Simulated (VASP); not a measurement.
# BaFeO3 (Pm-3m) in VASP: further runs

The runs below take BaFeO3 through single point, with PBEsol.

Everything below comes from runs of VASP 6.6.1. Logs are shortened: lines on timing, memory, paths and dates and some standing lists are left out, and cuts for length are marked.

### 1 The structure

It takes space group Pm-3m (No. 221, cubic). The conventional cell has a = 3.845 Å, b = 3.845 Å, c = 3.845 Å, α = 90.00°, β = 90.00°, γ = 90.00°. Around Ba (site symmetry m-3m) lie 12 O at 2.72 Å. Fe (site symmetry m-3m) is surrounded by 6 O at 1.92 Å. Around O (site symmetry 4/mmm) lie 2 Fe at 1.92 Å.

### 2 Single point, PBEsol, collinear spin, typed start

File INCAR:

```
PREC = Accurate
ENCUT = 520
EDIFF = 1E-6
ISMEAR = 0
SIGMA = 0.1
LREAL = False
LASPH = True
NELM = 150
ALGO = Normal
ISIF = 2
LWAVE = False
LCHARG = False
ISPIN = 2
MAGMOM = 0 2.92 0.18 0.18 0.18
LORBIT = 11
LMAXMIX = 4
GGA = PS
NBANDS = 30
```

File KPOINTS:

```
Automatic mesh
0
Gamma
  10 10 10
```

File POSCAR:

```
BaFeO3
1.0
    3.8454166443      0.0000000000      0.0000000000
    0.0000000000      3.8454166443      0.0000000000
    0.0000000000      0.0000000000      3.8454166443
Ba Fe O
1 1 3
Direct
    0.0000000000      0.0000000000      0.0000000000
    0.5000000000      0.5000000000      0.5000000000
    0.5000000000      0.5000000000      0.0000000000
    0.0000000000      0.5000000000      0.5000000000
    0.5000000000      0.0000000000      0.5000000000
```

Potentials or basis: VASP PAW PBE potentials, release 64 (Ba_sv, Fe, O).

Launch:

```
> cat potpaw_PBE.64/Ba_sv/POTCAR potpaw_PBE.64/Fe/POTCAR potpaw_PBE.64/O/POTCAR > POTCAR
> mpirun -np 1 vasp_std > vasp.out
```

OUTCAR:

```text
PREC = Accurate
   ENCUT = 520
   EDIFF = 1E-6
   ISMEAR = 0
   LREAL = False
   LASPH = True
   NELM = 150
   ISIF = 2
   ISPIN = 2
   LORBIT = 11
   GGA = PS

 ion  position               nearest neighbor table
   1  0.000  0.000  0.000-   3 2.72   4 2.72   5 2.72   4 2.72   5 2.72   3 2.72   4 2.72   4 2.72
                             3 2.72   5 2.72   5 2.72   3 2.72   2 3.33   2 3.33   2 3.33   2 3.33
   2  0.500  0.500  0.500-   3 1.92   4 1.92   5 1.92   3 1.92   5 1.92   4 1.92   1 3.33   1 3.33
                             1 3.33   1 3.33   1 3.33   1 3.33   1 3.33   1 3.33
   3  0.500  0.500  0.000-   2 1.92   2 1.92   1 2.72   1 2.72   1 2.72   1 2.72
   4  0.000  0.500  0.500-   2 1.92   2 1.92   1 2.72   1 2.72   1 2.72   1 2.72
   5  0.500  0.000  0.500-   2 1.92   2 1.92   1 2.72   1 2.72   1 2.72   1 2.72

  LATTYP: Found a simple cubic cell.
 ALAT       =     3.8454166443

  Lattice vectors:

 A1 = (   3.8454166443,   0.0000000000,   0.0000000000)
 A2 = (   0.0000000000,   3.8454166443,   0.0000000000)
 A3 = (   0.0000000000,   0.0000000000,   3.8454166443)

Analysis of symmetry for initial positions (statically):
=====================================================================
 Subroutine PRICEL returns:
 Original cell was already a primitive cell.

 Routine SETGRP: Setting up the symmetry group for a
 simple cubic supercell.

 Subroutine GETGRP returns: Found 48 space group operations
 (whereof 48 operations were pure point group operations)
 out of a pool of 48 trial point group operations.

The static configuration has the point symmetry O_h .

Analysis of symmetry for dynamics (positions and initial velocities):
=====================================================================
 Subroutine PRICEL returns:
 Original cell was already a primitive cell.

 Routine SETGRP: Setting up the symmetry group for a
 simple cubic supercell.

 Subroutine GETGRP returns: Found 48 space group operations
 (whereof 48 operations were pure point group operations)
 out of a pool of 48 trial point group operations.

The dynamic configuration has the point symmetry O_h .

Analysis of structural, dynamic, and magnetic symmetry:
=====================================================================
 Subroutine PRICEL returns:
 Original cell was already a primitive cell.

 Routine SETGRP: Setting up the symmetry group for a
 simple cubic supercell.

 Subroutine GETGRP returns: Found 48 space group operations
 (whereof 48 operations were pure point group operations)
 out of a pool of 48 trial point group operations.

The overall configuration has the point symmetry O_h .

 Subroutine INISYM returns: Found 48 space group operations
 (whereof 48 operations are pure point group operations),
 and found     1 'primitive' translations

----------------------------------------------------------------------------------------

                                     Primitive cell

  volume of cell :      56.8631

  direct lattice vectors                    reciprocal lattice vectors
     3.845416644  0.000000000  0.000000000     0.260049844  0.000000000  0.000000000
     0.000000000  3.845416644  0.000000000     0.000000000  0.260049844  0.000000000
     0.000000000  0.000000000  3.845416644     0.000000000  0.000000000  0.260049844

  length of vectors
     3.845416644  3.845416644  3.845416644     0.260049844  0.260049844  0.260049844

  position of ions in fractional coordinates (direct lattice)
     0.000000000  0.000000000  0.000000000
     0.500000000  0.500000000  0.500000000
     0.500000000  0.500000000  0.000000000
     0.000000000  0.500000000  0.500000000
     0.500000000  0.000000000  0.500000000

  ion indices of the primitive-cell ions
   primitive index   ion index
                 1           1
                 2           2
                 3           3
                 4           4
                 5           5

----------------------------------------------------------------------------------------

 KPOINTS: Automatic mesh

Automatic generation of k-mesh.
 Grid dimensions read from file:
 generate k-points for:   10   10   10

 Generating k-lattice:

  Cartesian coordinates                     Fractional coordinates (reciprocal lattice)
     0.026004984  0.000000000  0.000000000     0.100000000  0.000000000  0.000000000
     0.000000000  0.026004984  0.000000000     0.000000000  0.100000000  0.000000000
     0.000000000  0.000000000  0.026004984     0.000000000  0.000000000  0.100000000

  Length of vectors
     0.026004984  0.026004984  0.026004984

  Shift w.r.t. Gamma in fractional coordinates (k-lattice)
     0.000000000  0.000000000  0.000000000

 Subroutine IBZKPT returns following result:
 ===========================================

 Found     56 irreducible k-points:

 Following reciprocal coordinates:
            Coordinates               Weight
  0.000000  0.000000  0.000000      1.000000
  0.100000  0.000000  0.000000      6.000000
  0.200000  0.000000  0.000000      6.000000
  0.300000  0.000000  0.000000      6.000000
  0.400000  0.000000  0.000000      6.000000
  0.500000  0.000000  0.000000      3.000000
[... 16 lines left out ...]
  0.200000  0.100000  0.100000     24.000000
  0.300000  0.100000  0.100000     24.000000
 [... further k-points ...]
   k-points           NKPTS =     56   k-points in BZ     NKDIM =     56   number of bands    NBANDS=     30
   number of dos      NEDOS =    301   number of ions     NIONS =      5
   total plane-waves  NPLWV =  27000
   dimension x,y,z NGX =    30 NGY =   30 NGZ =   30
   dimension x,y,z NGXF=    60 NGYF=   60 NGZF=   60
   ions per type =               1   1   3
   NGX,Y,Z   is equivalent  to a cutoff of  12.97, 12.97, 12.97 a.u.
   NGXF,Y,Z  is equivalent  to a cutoff of  25.94, 25.94, 25.94 a.u.
 SYSTEM =  unknown system
   PREC   = accura    normal or accurate (medium, high low for compatibility)
   ISTART =      0    job   : 0-new  1-cont  2-samecut
   ICHARG =      2    charge: 1-file 2-atom 10-const
   ISPIN  =      2    spin polarized calculation?
   LNONCOLLINEAR =      F non collinear calculations
   LSORBIT =      F    spin-orbit coupling
   LASPH  =      T    aspherical Exc in radial PAW
   ENCUT  =  520.0 eV  38.22 Ry    6.18 a.u.   7.15  7.15  7.15*2*pi/ulx,y,z
   NELM   =    150;   NELMIN=  2; NELMDL= -5     # of ELM steps
   EDIFF  = 0.1E-05   stopping-criterion for ELM
   LREAL  =      F    real-space projection
   EDIFFG = 0.1E-04   stopping-criterion for IOM
   NSW    =      0    number of steps for IOM
   IBRION =     -1    ionic relax: 0-MD 1-quasi-New 2-CG
   NFREE  =      0    steps in history (QN), initial steepest desc. (CG)
   ISIF   =      2    stress and relaxation
   ISYM   =      2    0-nonsym 1-usesym 2-fastsym
   POTIM  = 0.5000    time-step for ionic-motion
   TEBEG  =    0.0;   TEEND  =   0.0 temperature during run
   PSTRESS=    0.0 pullay stress
   NELECT =      36.0000    total number of electrons
   NUPDOWN=      -1.0000    fix difference up-down
   EMIN   =  10.00;   EMAX   =-10.00  energy-range for DOS
   EFERMI =   0.00;   METHOD = LEGACY
   ISMEAR =     0;   SIGMA  =   0.10  broadening in eV -4-tet -1-fermi 0-gaus
   EFERMI_NEDOS =   21; number of points for ismear=-14 and -15
   IALGO  =     38    algorithm
   IMIX   =      4    mixing-type and parameters
     AMIX     =   0.40;   BMIX     =  1.00
     AMIX_MAG =   1.60;   BMIX_MAG =  1.00
  volume/ion in A,a.u.               =      11.37        76.75
  Fermi-wavevector in a.u.,A,eV,Ry     =   1.405720  2.656426 26.885788  1.976050
  Thomas-Fermi vector in A             =   2.528153
   LORBIT       =     11    0 simple, 1 ext, 2 COOP (PROOUT), +10 PAW based schemes
   GGA     = PS    functional components
   LHFCALC =     F    Hartree Fock is set to
   AEXX    =    0.0000 exact exchange contribution
   IVDW    =     0    specifies the selected vdW correction
   LEPSILON=     F    determine dielectric tensor
   LRPA    =     F    only Hartree local field effects (RPA)
 spin polarized calculation
 Gauss-broadening in eV      SIGMA  =   0.10
  energy-cutoff  :      520.00
  volume of cell :       56.86
 maximum number of plane-waves:      1568
 NGX is ok and might be reduce to    30
   NGX = 15   NGY = 15   NGZ = 15

 number of electron      36.0000019 magnetization       3.4592306

 Free energy of the ion-electron system (eV)
  ---------------------------------------------------
  ext. energy  EPLUGINS =         0.00000000
  ---------------------------------------------------
  free energy    TOTEN  =       -36.42011382 eV

  energy without entropy =      -36.41857815  energy(sigma->0) =      -36.41934599

 E-fermi :   3.9188     XC(G=0): -12.0518

 val. band max:        3.8906587589   @ k =   0.2000   0.1000   0.1000
 cond. band min:       3.9886815839   @ k =   0.3000   0.0000   0.0000
 fundamental gap:      0.0980228250
 Fermi energy:         3.9188420230

 spin component 1

 k-point     1 :       0.0000    0.0000    0.0000
  band No.  band energies     occupation
      1     -21.1793      1.00000
      2     -14.3975      1.00000
      3     -13.3539      1.00000
      4     -13.3539      1.00000
      5      -6.4237      1.00000
      6      -6.4237      1.00000
[... 22 lines left out ...]
     29      21.0157      0.00000
     30      21.0157      0.00000

 k-point     2 :       0.1000    0.0000    0.0000
  band No.  band energies     occupation
      1     -21.1581      1.00000
      2     -14.4145      1.00000
      3     -13.3812      1.00000
      4     -13.3489      1.00000
      5      -6.3944      1.00000
      6      -6.3944      1.00000
[... 22 lines left out ...]
     29      20.9455      0.00000
     30      21.0268      0.00000

 k-point     3 :       0.2000    0.0000    0.0000
  band No.  band energies     occupation
      1     -21.1013      1.00000
      2     -14.4830      1.00000
      3     -13.4240      1.00000
      4     -13.3356      1.00000
      5      -6.3152      1.00000
      6      -6.3152      1.00000
[... 682 lines left out ...]
     29      20.1720      0.00000
     30      20.3812      0.00000

 k-point    24 :       0.3000    0.1000    0.1000
  band No.  band energies     occupation
      1     -20.9939      1.00000
      2     -14.5486      1.00000
      3     -13.4726      1.00000
      4     -13.3497      1.00000
      5      -6.3031      1.00000
      6      -6.2343      1.00000
[... 22 lines left out ...]
     29      19.4425      0.00000
     30      19.9871      0.00000

 [... further k-points ...]

 spin component 2

 k-point     1 :       0.0000    0.0000    0.0000
  band No.  band energies     occupation
      1     -21.1462      1.00000
      2     -14.1007      1.00000
      3     -12.9957      1.00000
      4     -12.9957      1.00000
      5      -6.3724      1.00000
      6      -6.3724      1.00000
[... 22 lines left out ...]
     29      21.3487      0.00000
     30      21.3487      0.00000

 k-point     2 :       0.1000    0.0000    0.0000
  band No.  band energies     occupation
      1     -21.1257      1.00000
      2     -14.1180      1.00000
      3     -13.0276      1.00000
      4     -12.9905      1.00000
      5      -6.3430      1.00000
      6      -6.3430      1.00000
[... 22 lines left out ...]
     29      21.2908      0.00000
     30      21.3602      0.00000

 k-point     3 :       0.2000    0.0000    0.0000
  band No.  band energies     occupation
      1     -21.0709      1.00000
      2     -14.1863      1.00000
      3     -13.0823      1.00000
      4     -12.9767      1.00000
      5      -6.2634      1.00000
      6      -6.2634      1.00000
[... 682 lines left out ...]
     29      20.5230      0.00000
     30      20.7672      0.00000

 k-point    24 :       0.3000    0.1000    0.1000
  band No.  band energies     occupation
      1     -20.9675      1.00000
      2     -14.2507      1.00000
      3     -13.1466      1.00000
      4     -12.9954      1.00000
      5      -6.2451      1.00000
      6      -6.1736      1.00000
[... 22 lines left out ...]
     29      19.8229      0.00000
     30      20.4029      0.00000

 [... further k-points ...]
[... 5 lines left out ...]
  --------------------------------------------------------------------------------------
  -------------------------------------------------------------------------------------
  Total        2.9596609      2.9596609      2.9596609     -0.0000000      0.0000000      0.0000000
  in kB       83.3916046     83.3916046     83.3916046     -0.0000000      0.0000000      0.0000000
  external PRESSURE =      83.3916046 kB  Pullay stress =       0.0000000 kB

 VOLUME and BASIS-vectors are now :
 -----------------------------------------------------------------------------
  energy-cutoff  :      520.00
  volume of cell :       56.86
      direct lattice vectors                 reciprocal lattice vectors
     3.845416644  0.000000000  0.000000000     0.260049844  0.000000000  0.000000000
     0.000000000  3.845416644  0.000000000     0.000000000  0.260049844  0.000000000
     0.000000000  0.000000000  3.845416644     0.000000000  0.000000000  0.260049844

 POSITION                                       TOTAL-FORCE (eV/Angst)
 -----------------------------------------------------------------------------------
      0.00000      0.00000      0.00000         0.000000      0.000000      0.000000
      1.92271      1.92271      1.92271         0.000000      0.000000      0.000000
      1.92271      1.92271      0.00000         0.000000      0.000000      0.000000
      0.00000      1.92271      1.92271         0.000000      0.000000      0.000000
      1.92271      0.00000      1.92271         0.000000      0.000000      0.000000
 -----------------------------------------------------------------------------------
    total drift:                                0.000000      0.000000     -0.000000

  FREE ENERGIE OF THE ION-ELECTRON SYSTEM (eV)
  ---------------------------------------------------
  free  energy   TOTEN  =       -36.4201138241 eV

  energy  without entropy=      -36.4185781534  energy(sigma->0) =      -36.41934599

 total charge

# of ion       s       p       d       tot
------------------------------------------
    1        2.011   5.649   0.414   8.074
    2        0.427   0.687   6.059   7.173
    3        1.566   3.415   0.000   4.981
    4        1.566   3.415   0.000   4.981
    5        1.566   3.415   0.000   4.981
--------------------------------------------------
tot          7.135  16.581   6.473  30.189

 magnetization (x)

# of ion       s       p       d       tot
------------------------------------------
    1        0.002   0.015   0.010   0.027
    2        0.015   0.012   2.731   2.758
    3        0.010   0.155   0.000   0.165
    4        0.010   0.155   0.000   0.165
    5        0.010   0.155   0.000   0.165
--------------------------------------------------
tot          0.048   0.493   2.741   3.282
```

Run time: 1.8 min. Hardware: 1 thread of Intel Xeon 6975P-C (Granite Rapids), shared host; peak memory 0.29 GiB.

What came out:

| Quantity | Value |
| --- | --- |
| Free energy | -36.4201 eV |
| Pressure | 8.3 GPa |
| Band gap on the k mesh | none (metal or under the smearing width) |
| Net moment | 3.46 μB per cell |
| Site moments | Ba +0.03; Fe +2.76; O +0.17 μB |
| Valence electrons inside the program's atomic spheres | Ba 8.07; Fe 7.17; O 4.98 |

Caveat: the PAW data sets were made with another functional, which shifts forces and pressure a little; a cell with one magnetic atom can't hold antiferromagnetic order, which such compounds often take; semilocal functionals often make such compounds metallic where correlation or magnetic order opens a gap, which also shifts bond lengths. With open d or f shells a metallic result of PBEsol can be an artefact of self-interaction; +U or a hybrid may open a gap.

### 3 Single point, PBEsol, collinear spin, typed start

This run uses another cell than the first one, of 12.08 Å³/atom, 1.062 times its volume.

File INCAR:

```
SYSTEM = BaFeO3
ALGO = Normal
EDIFF = 1E-6
ENCUT = 520
GGA = PS
ISIF = 2
ISMEAR = 0
ISPIN = 2
LASPH = .True.
LCHARG = .False.
LMAXMIX = 4
LORBIT = 11
LREAL = .False.
LWAVE = .False.
MAGMOM = 0 2.92 0.18 0.18 0.18
NBANDS = 30
NELM = 150
PREC = Accurate
SIGMA = 0.1
```

File KPOINTS:

```
k-points
0
Gamma
  10 10 10
  0 0 0
```

Edit POSCAR of step 2 so:

```diff
@@ -2,5 +2,5 @@
 1.0
-    3.8454166443      0.0000000000      0.0000000000
-    0.0000000000      3.8454166443      0.0000000000
-    0.0000000000      0.0000000000      3.8454166443
+    3.9231227649      0.0000000000      0.0000000000
+    0.0000000000      3.9231227649      0.0000000000
+    0.0000000000      0.0000000000      3.9231227649
 Ba Fe O
```

Potentials or basis: VASP PAW PBE potentials, release 64 (Ba_sv, Fe, O).

Launch:

```
> cat potpaw_PBE.64/Ba_sv/POTCAR potpaw_PBE.64/Fe/POTCAR potpaw_PBE.64/O/POTCAR > POTCAR
> mpirun -np 1 vasp_std > vasp.out
```

It took 1.7 min on 1 thread of Intel Xeon 6975P-C (Granite Rapids), shared host; peak memory 0.29 GiB.

It converged, with:

| Item | Value |
| --- | --- |
| Free energy | -36.4850 eV |
| Pressure | -2.4 GPa |
| Band gap on the k mesh | none (metal or under the smearing width) |
| Net moment | 3.50 μB per cell |
| Site moments | Ba +0.02; Fe +2.83; O +0.16 μB |
| Valence electrons inside the program's atomic spheres | Ba 8.01; Fe 7.00; O 4.95 |

Levels at points of the mesh, in eV from the Fermi level:
Spin up:
```csv
k point,band 18,band 19,band 20,band 21,band 22,band 23
"(0.00, 0.00, 0.00)",-1.90,-0.86,-0.86,-0.86,4.62,4.62
"(0.50, 0.00, 0.00)",-1.67,-0.78,-0.78,0.26,6.74,7.43
"(0.50, 0.50, 0.00)",-1.24,-1.16,-0.88,2.38,7.70,7.94
"(0.50, 0.50, 0.50)",-0.58,-0.58,2.39,2.39,6.41,6.41
```
Spin down:
```csv
k point,band 13,band 14,band 15,band 16,band 17,band 18,band 19,band 20
"(0.00, 0.00, 0.00)",-1.51,-0.55,-0.55,-0.55,-0.55,-0.55,-0.55,0.46
"(0.50, 0.00, 0.00)",-2.45,-2.44,-1.40,-1.40,-0.49,0.47,1.05,1.05
"(0.50, 0.50, 0.00)",-3.32,-1.21,-1.21,-0.45,0.94,0.94,1.08,1.20
"(0.50, 0.50, 0.50)",-2.89,-0.36,-0.36,-0.36,1.47,1.47,1.47,4.07
```

Caveat: the PAW data sets were made with another functional, which shifts forces and pressure a little; a cell with one magnetic atom can't hold antiferromagnetic order, which such compounds often take; semilocal functionals often make such compounds metallic where correlation or magnetic order opens a gap, which also shifts bond lengths. With open d or f shells a metallic result of PBEsol can be an artefact of self-interaction; +U or a hybrid may open a gap.

(Continued in part 2 of 2.)
